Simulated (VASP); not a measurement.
# Gallium: molecular dynamics

Aim: follow Gallium in time and read averages from the run. The start is a cell from a database of measured crystal structures.

Method: PBE; plane waves and PAW (Ga), in the first sound run; inputs show where later runs differ, in VASP 6.6.1.

## 1. Set-up

The structure is orthorhombic, space group Cmce (No. 64). The conventional cell has a = 4.523 Å, b = 7.661 Å, c = 4.524 Å, α = 90.00°, β = 90.00°, γ = 90.00°. Nearest to Ga lie 5 Ga at 2.48 to 2.73 Å.

## 2. Relax the host

The later steps need the crystal at this functional's own lattice; a raised cutoff keeps the stress reliable while the cell changes.

INCAR reads:

```
SYSTEM = Ga
PREC = Accurate
ENCUT = 350
EDIFF = 1E-06
NELM = 120
ISMEAR = 1
SIGMA = 0.15
LREAL = .FALSE.
ALGO = Normal
GGA = PE
NBANDS = 12
LORBIT = 11
LWAVE = .FALSE.
LCHARG = .FALSE.
KPAR = 4
LASPH = .TRUE.
IBRION = 2
NSW = 40
ISIF = 3
EDIFFG = -0.02
POTIM = 0.4
```

POSCAR reads:

```
Ga
1.0
    2.2615000000     -3.8305000000      0.0000000000
    2.2615000000      3.8305000000      0.0000000000
    0.0000000000      0.0000000000      4.5240000000
Ga
4
Direct
    0.3451000000      0.6549000000      0.4190000000
    0.1549000000      0.8451000000      0.9190000000
    0.6549000000      0.3451000000      0.5810000000
    0.8451000000      0.1549000000      0.0810000000
```

KPOINTS reads:

```
Automatic mesh
0
Gamma
6 6 5
0 0 0
```

PAW data sets: Ga (PBE family, release 64).

On the command line:

```sh
> mpirun -np 4 vasp_std
```

Output:

```text
[banner, memory and clock lines left out]
running    4 mpi-ranks, on    1 nodes
 distrk:  each k-point on    1 cores,    4 groups
 distr:  one band on    1 cores,    1 groups

 POSCAR found type information on POSCAR Ga
 POSCAR found :  1 types and       4 ions
 LDA part: xc-table for (Slater+PW92), standard interpolation
 POSCAR, INCAR and KPOINTS ok, starting setup
 FFT: planning ... GRIDC
 FFT: planning ... GRID_SOFT
 FFT: planning ... GRID
 WAVECAR not read
 entering main loop
       N       E                     dE             d eps       ncg     rms          rms(c)
DAV:   1     0.184108239720E+02    0.18411E+02   -0.33838E+03   936   0.574E+02
DAV:   2    -0.104952043945E+02   -0.28906E+02   -0.27532E+02  1180   0.887E+01
DAV:   3    -0.117338232071E+02   -0.12386E+01   -0.12234E+01  1212   0.189E+01
DAV:   4    -0.117415647586E+02   -0.77416E-02   -0.77266E-02  1084   0.142E+00
DAV:   5    -0.117415973312E+02   -0.32573E-04   -0.32570E-04  1200   0.786E-02    0.485E+00
DAV:   6    -0.116689350693E+02    0.72662E-01   -0.10549E-02  1072   0.998E-01    0.284E+00
DAV:   7    -0.116238278347E+02    0.45107E-01   -0.26845E-02  1016   0.152E+00    0.231E-01
DAV:   8    -0.116240338681E+02   -0.20603E-03   -0.75228E-04  1184   0.169E-01    0.323E-02
DAV:   9    -0.116240515115E+02   -0.17643E-04   -0.45517E-05  1112   0.463E-02    0.100E-02
DAV:  10    -0.116240526798E+02   -0.11683E-05   -0.74659E-06  1172   0.161E-02    0.232E-03
DAV:  11    -0.116240530061E+02   -0.32631E-06   -0.86561E-07   624   0.540E-03
   1 F= -.11624053E+02 E0= -.11623072E+02  d E =-.116241E+02
 curvature:   0.00 expect dE= 0.000E+00 dE for cont linesearch  0.000E+00
 trial: gam= 0.00000 g(F)=  0.424E-03 g(S)=  0.395E-01 ort = 0.000E+00 (trialstep = 0.100E+01)
 search vector abs. value=  0.399E-01
 bond charge predicted
       N       E                     dE             d eps       ncg     rms          rms(c)
DAV:   1    -0.116548295243E+02   -0.30777E-01   -0.25832E-01  1000   0.260E+00    0.471E-01
DAV:   2    -0.116504777598E+02    0.43518E-02   -0.49208E-03  1112   0.481E-01    0.261E-01
DAV:   3    -0.116478290772E+02    0.26487E-02   -0.37846E-03   984   0.334E-01    0.646E-02
DAV:   4    -0.116478441825E+02   -0.15105E-04   -0.65034E-05  1120   0.522E-02    0.370E-02
DAV:   5    -0.116478480168E+02   -0.38343E-05   -0.11763E-05  1052   0.199E-02    0.378E-03
DAV:   6    -0.116478483846E+02   -0.36779E-06   -0.54412E-07   572   0.461E-03
   2 F= -.11647848E+02 E0= -.11647216E+02  d E =-.237954E-01
 trial-energy change:   -0.023795  1 .order   -0.024265   -0.039897   -0.008634
 step:   1.3133(harm=  1.2762)  dis= 0.00264  next Energy=   -11.649186 (dE=-0.251E-01)
 bond charge predicted
       N       E                     dE             d eps       ncg     rms          rms(c)
DAV:   1    -0.116497669843E+02   -0.19190E-02   -0.25753E-02   996   0.819E-01    0.146E-01
DAV:   2    -0.116493387306E+02    0.42825E-03   -0.50092E-04  1116   0.151E-01    0.809E-02
DAV:   3    -0.116490707568E+02    0.26797E-03   -0.37493E-04   992   0.105E-01    0.203E-02
DAV:   4    -0.116490728393E+02   -0.20825E-05   -0.67129E-06  1116   0.168E-02    0.119E-02
DAV:   5    -0.116490736803E+02   -0.84097E-06   -0.12085E-06   552   0.645E-03
   3 F= -.11649074E+02 E0= -.11648513E+02  d E =-.250207E-01
 curvature:  -0.63 expect dE=-0.426E-03 dE for cont linesearch -0.404E-05
 ZBRENT: interpolating
 opt :   1.2870  next Energy=   -11.649078 (dE=-0.250E-01)
 bond charge predicted
       N       E                     dE             d eps       ncg     rms          rms(c)
DAV:   1    -0.116490817815E+02   -0.89422E-05   -0.18402E-04  1004   0.686E-02    0.123E-02
DAV:   2    -0.116490798426E+02    0.19389E-05   -0.36224E-06  1112   0.128E-02    0.683E-03
DAV:   3    -0.116490794276E+02    0.41497E-06   -0.26125E-06   868   0.879E-03
   4 F= -.11649079E+02 E0= -.11648513E+02  d E =-.250264E-01
 curvature:  -0.68 expect dE=-0.445E-03 dE for cont linesearch -0.899E-06
 ZBRENT: accuracy reached
 trial: gam= 0.01059 g(F)=  0.860E-04 g(S)=  0.566E-03 ort = 0.229E-03 (trialstep = 0.106E+01)
 search vector abs. value=  0.661E-03
 bond charge predicted
       N       E                     dE             d eps       ncg     rms          rms(c)
DAV:   1    -0.116497738693E+02   -0.69403E-03   -0.51404E-03  1140   0.344E-01    0.403E-02
DAV:   2    -0.116497389652E+02    0.34904E-04   -0.18603E-04  1048   0.757E-02    0.220E-02
DAV:   3    -0.116497191889E+02    0.19776E-04   -0.47210E-05  1144   0.354E-02    0.415E-03
DAV:   4    -0.116497194691E+02   -0.28015E-06   -0.57325E-06   980   0.130E-02
   5 F= -.11649719E+02 E0= -.11649273E+02  d E =-.640041E-03
 ZBRENT: can't locate minimum, use default step
 trial-energy change:   -0.000640  1 .order   -0.000640   -0.000691   -0.000588
 step:   4.2296(harm=  7.0365)  dis= 0.00385  next Energy=   -11.651380 (dE=-0.230E-02)
 bond charge predicted
       N       E                     dE             d eps       ncg     rms          rms(c)
DAV:   1    -0.116513248045E+02   -0.16056E-02   -0.46414E-02  1136   0.103E+00    0.118E-01
DAV:   2    -0.116510174245E+02    0.30738E-03   -0.16765E-03  1052   0.227E-01    0.643E-02
DAV:   3    -0.116508483941E+02    0.16903E-03   -0.42290E-04  1132   0.105E-01    0.124E-02
DAV:   4    -0.116508514436E+02   -0.30495E-05   -0.51064E-05  1020   0.388E-02    0.642E-03
DAV:   5    -0.116508510606E+02    0.38302E-06   -0.17383E-06   752   0.785E-03
   6 F= -.11650851E+02 E0= -.11650841E+02  d E =-.177163E-02
 curvature:  -2.77 expect dE=-0.857E-03 dE for cont linesearch -0.492E-04
 ZBRENT: extrapolating
 opt :   4.9972  next Energy=   -11.650893 (dE=-0.181E-02)
 bond charge predicted
       N       E                     dE             d eps       ncg     rms          rms(c)
DAV:   1    -0.116509015687E+02   -0.50125E-04   -0.27255E-03  1136   0.250E-01    0.281E-02
DAV:   2    -0.116508826399E+02    0.18929E-04   -0.99796E-05  1060   0.554E-02    0.151E-02
DAV:   3    -0.116508725276E+02    0.10112E-04   -0.25363E-05  1132   0.257E-02    0.306E-03
DAV:   4    -0.116508726814E+02   -0.15381E-06   -0.31109E-06   872   0.954E-03
   7 F= -.11650873E+02 E0= -.11650919E+02  d E =-.179325E-02
 curvature:  -2.34 expect dE=-0.957E-03 dE for cont linesearch -0.108E-04
 trial: gam= 0.70852 g(F)=  0.287E-03 g(S)=  0.122E-03 ort =-0.552E-04 (trialstep = 0.184E+01)
 search vector abs. value=  0.662E-03
 bond charge predicted
       N       E                     dE             d eps       ncg     rms          rms(c)
DAV:   1    -0.116509917823E+02   -0.11925E-03   -0.12181E-02  1072   0.566E-01    0.473E-02
DAV:   2    -0.116510513949E+02   -0.59613E-04   -0.73254E-04  1080   0.144E-01    0.208E-02
DAV:   3    -0.116510462618E+02    0.51331E-05   -0.62149E-06  1100   0.150E-02    0.844E-03
DAV:   4    -0.116510457590E+02    0.50281E-06   -0.19792E-06   712   0.832E-03
   8 F= -.11651046E+02 E0= -.11651068E+02  d E =-.173078E-03
 trial-energy change:   -0.000173  1 .order   -0.000170   -0.000681    0.000341
 step:   1.2275(harm=  1.2275)  dis= 0.00273  next Energy=   -11.651099 (dE=-0.227E-03)
 reached required accuracy - stopping structural energy minimisation
```

Run time: 19 s. Hardware: 4 MPI ranks of Intel Xeon 6975P-C (Granite Rapids), shared host; peak memory 0.62 GiB.

The logs omit lines about the potential files and the build; timing stands in the text.

OUTCAR, selected parts (step 2):

```text
ion  position               nearest neighbor table
   1  0.345  0.655  0.419-   3 2.48   2 2.69   2 2.69   4 2.73   4 2.73   3 2.79   3 2.79
   2  0.155  0.845  0.919-   4 2.48   1 2.69   1 2.69   3 2.73   3 2.73   4 2.79   4 2.79
   3  0.655  0.345  0.581-   1 2.48   4 2.69   4 2.69   2 2.73   2 2.73   1 2.79   1 2.79
   4  0.845  0.155  0.081-   2 2.48   3 2.69   3 2.69   1 2.73   1 2.73   2 2.79   2 2.79

  LATTYP: Found a base centered orthorhombic cell.
 ALAT       =     4.5230000000
 B/A-ratio  =     1.6937873093
 C/A-ratio  =     1.0002210922

 Subroutine GETGRP returns: Found  8 space group operations
 (whereof  4 operations were pure point group operations)

The static configuration has the point symmetry C_2h.
 The point group associated with its full space group is D_2h.

 Found     39 irreducible k-points:

   k-points           NKPTS =     39   k-points in BZ     NKDIM =     39   number of bands    NBANDS=     12

   dimension x,y,z NGX =    28 NGY =   28 NGZ =   28
   dimension x,y,z NGXF=    56 NGYF=   56 NGZF=   56

   ENCUT  =  350.0 eV  25.72 Ry    5.07 a.u.   6.79  6.79  6.90*2*pi/ulx,y,z

   NELECT =      12.0000    total number of electrons

 k-points in reciprocal lattice and weights: Automatic mesh
   0.00000000  0.00000000  0.00000000       0.006
   0.16666667  0.00000000  0.00000000       0.022
   0.33333333 -0.00000000  0.00000000       0.022
   0.50000000 -0.00000000  0.00000000       0.011
   0.16666667  0.16666667  0.00000000       0.011
   0.33333333  0.16666667  0.00000000       0.022
   0.50000000  0.16666667  0.00000000       0.022
  -0.33333333  0.16666667  0.00000000       0.022
  -0.16666667  0.16666667  0.00000000       0.011
[...]
-0.33333333  0.33333333  0.40000000       0.022
   0.50000000  0.50000000  0.40000000       0.011

 average (electrostatic) potential at core
       1 -15.4891       2 -15.4891       3 -15.4891       4 -15.4891

 E-fermi :   1.9758

 k-point     1 :       0.0000    0.0000    0.0000
  band No.  band energies     occupation
    ...
      2      -2.1794      2.00000
      3      -1.4953      2.00000
      4      -0.0001      2.00000
      5       0.3636      2.00000
      6       1.4690      2.00002
      7       2.8982     -0.00000
      8       2.9923     -0.00000
      9       3.1332     -0.00000
     10       6.7769      0.00000
     11       7.2273      0.00000
    ...

 k-point     2 :       0.1667    0.0000    0.0000
  band No.  band energies     occupation
    ...
      2      -2.5836      2.00000
      3      -1.6925      2.00000
      4      -1.3509      2.00000
      5       0.8092      2.00000
      6       1.4844      2.00004
      7       2.5703     -0.00000
      8       4.0394     -0.00000
      9       5.1771      0.00000
     10       5.6141      0.00000
     11       5.8772      0.00000
    ...

 k-point     3 :       0.3333   -0.0000    0.0000
  band No.  band energies     occupation
    ...
      2      -4.5818      2.00000
      3      -1.5877      2.00000
      4      -1.1816      2.00000
      5       0.4649      2.00000
      6       0.8789      2.00000
      7       3.5680     -0.00000
      8       3.7423     -0.00000
      9       4.7831     -0.00000
     10       5.8831      0.00000
     11       7.0967      0.00000
    ...

  Total       -0.0756237     -0.0008319      0.0657979      0.0000000      0.0000000      0.0000000
  in kB       -1.4764823     -0.0162428      1.2846414      0.0000000      0.0000000      0.0000000
  external PRESSURE =      -0.0693612 kB  Pullay stress =       0.0000000 kB

  energy-cutoff  :      350.00
  volume of cell :       82.06
      direct lattice vectors                 reciprocal lattice vectors
     2.318203121 -3.862759345  0.000000000     0.215684293 -0.129441147  0.000000000
     2.318203121  3.862759345 -0.000000000     0.215684293  0.129441147  0.000000000
     0.000000000  0.000000000  4.582065959     0.000000000  0.000000000  0.218242166

 POSITION                                       TOTAL-FORCE (eV/Angst)
 -----------------------------------------------------------------------------------
      2.31820      1.20790      1.91984         0.000000     -0.009672     -0.008079
      2.31820      2.65486      4.21087         0.000000      0.009672     -0.008079
      2.31820     -1.20790      2.66223         0.000000      0.009672      0.008079
      2.31820     -2.65486      0.37120         0.000000     -0.009672      0.008079
 -----------------------------------------------------------------------------------
    total drift:                               -0.000000      0.000000      0.000000

  FREE ENERGIE OF THE ION-ELECTRON SYSTEM (eV)
  ---------------------------------------------------
  free  energy   TOTEN  =       -11.6510457590 eV

  energy  without entropy=      -11.6511125991  energy(sigma->0) =      -11.65106804

 reached required accuracy - stopping structural energy minimisation

 total charge
# of ion       s       p       d       tot
------------------------------------------
    1        1.169   0.998   0.074   2.241
    2        1.169   0.998   0.074   2.241
    3        1.169   0.998   0.074   2.241
    4        1.169   0.998   0.074   2.241
--------------------------------------------------
tot          4.678   3.992   0.297   8.966

[... 3 further parts left out ...]
```

CONTCAR:

```
Ga
   1.00000000000000
     2.3182031208737799   -3.8627593446767432    0.0000000000000000
     2.3182031208737799    3.8627593446767432   -0.0000000000000000
     0.0000000000000000    0.0000000000000000    4.5820659588651891
  Ga
     4
Direct
     0.3436478608396321    0.6563521391603679    0.4189895193148828
     0.1563521391603679    0.8436478608396321    0.9189895193148827
     0.6563521391603679    0.3436478608396321    0.5810104806851173
     0.8436478608396321    0.1563521391603679    0.0810104806851172
```

The k-mesh is coarse for a metal. The data set Ga keeps the semicore shell frozen, which is cheaper and a little less accurate. The run keeps the 8 symmetry operations of its start, so it cannot find a distortion of lower symmetry.

The steps of the relaxation:

```tsv
step	energy less that of the first step (eV)	largest force (eV/Å)	pressure (GPa)	volume (Å³)
1	0.0000	0.0524	2.38	78.38
2	-0.0238	0.0278	0.50	81.06
3	-0.0250	0.0233	-0.03	81.91
4	-0.0250	0.0236	0.02	81.83
5	-0.0257	0.0272	0.01	81.89
6	-0.0268	0.0403	-0.02	82.04
7	-0.0268	0.0431	-0.04	82.08
8	-0.0270	0.0126	-0.01	82.06
```

```tsv
conventional cell, symmetrised	before	after	change
a (Å)	4.523	4.636	+2.5 %
b (Å)	7.661	7.726	+0.8 %
c (Å)	4.524	4.582	+1.3 %
volume (Å³/atom)	19.59	20.52	+4.7 %
```

The atoms that moved most (Å, as changes of fractional coordinates times the final cell):

```tsv
atom	dx	dy	dz	length
Ga2	0.000	-0.011	0.000	0.011
Ga3	0.000	-0.011	0.000	0.011
Ga1	0.000	0.011	0.000	0.011
Ga4	0.000	0.011	0.000	0.011
```

Final coordinates:

```xyz
4
Lattice="2.3182 -3.8628 0.0000 2.3182 3.8628 0.0000 0.0000 0.0000 4.5821" Properties=species:S:1:pos:R:3 pbc="T T T"
Ga    2.3182    1.2079    1.9198
Ga    2.3182    2.6549    4.2109
Ga    2.3182   -1.2079    2.6622
Ga    2.3182   -2.6549    0.3712
```

This step gave:

- electronic cycles: 42
- electrons: 12
- free energy (TOTEN): -11.65 eV
- Fermi energy: 1.976 eV
- labelled metallic, from the levels on this mesh: yes

The run ended after 8 ionic steps, 0.027 eV below its first step, once forces and stress met EDIFFG = -0.02.

(Continued in part 2 of 3.)

[Lines on the potential files, build, host, timing and source positions are cut from VASP's logs without a mark.]

[Logs are printed without paths, hosts, clocks, repeated set-up lines and the standing remarks that a program may print on its own settings, such as how far it seeks lower states.]

[Hosts, paths, dates, database ids (printed as entryN), source tags and the programs' standing remarks are cut or masked in the printed files.]

[Runs that stopped without an error message from VASP are left out.]
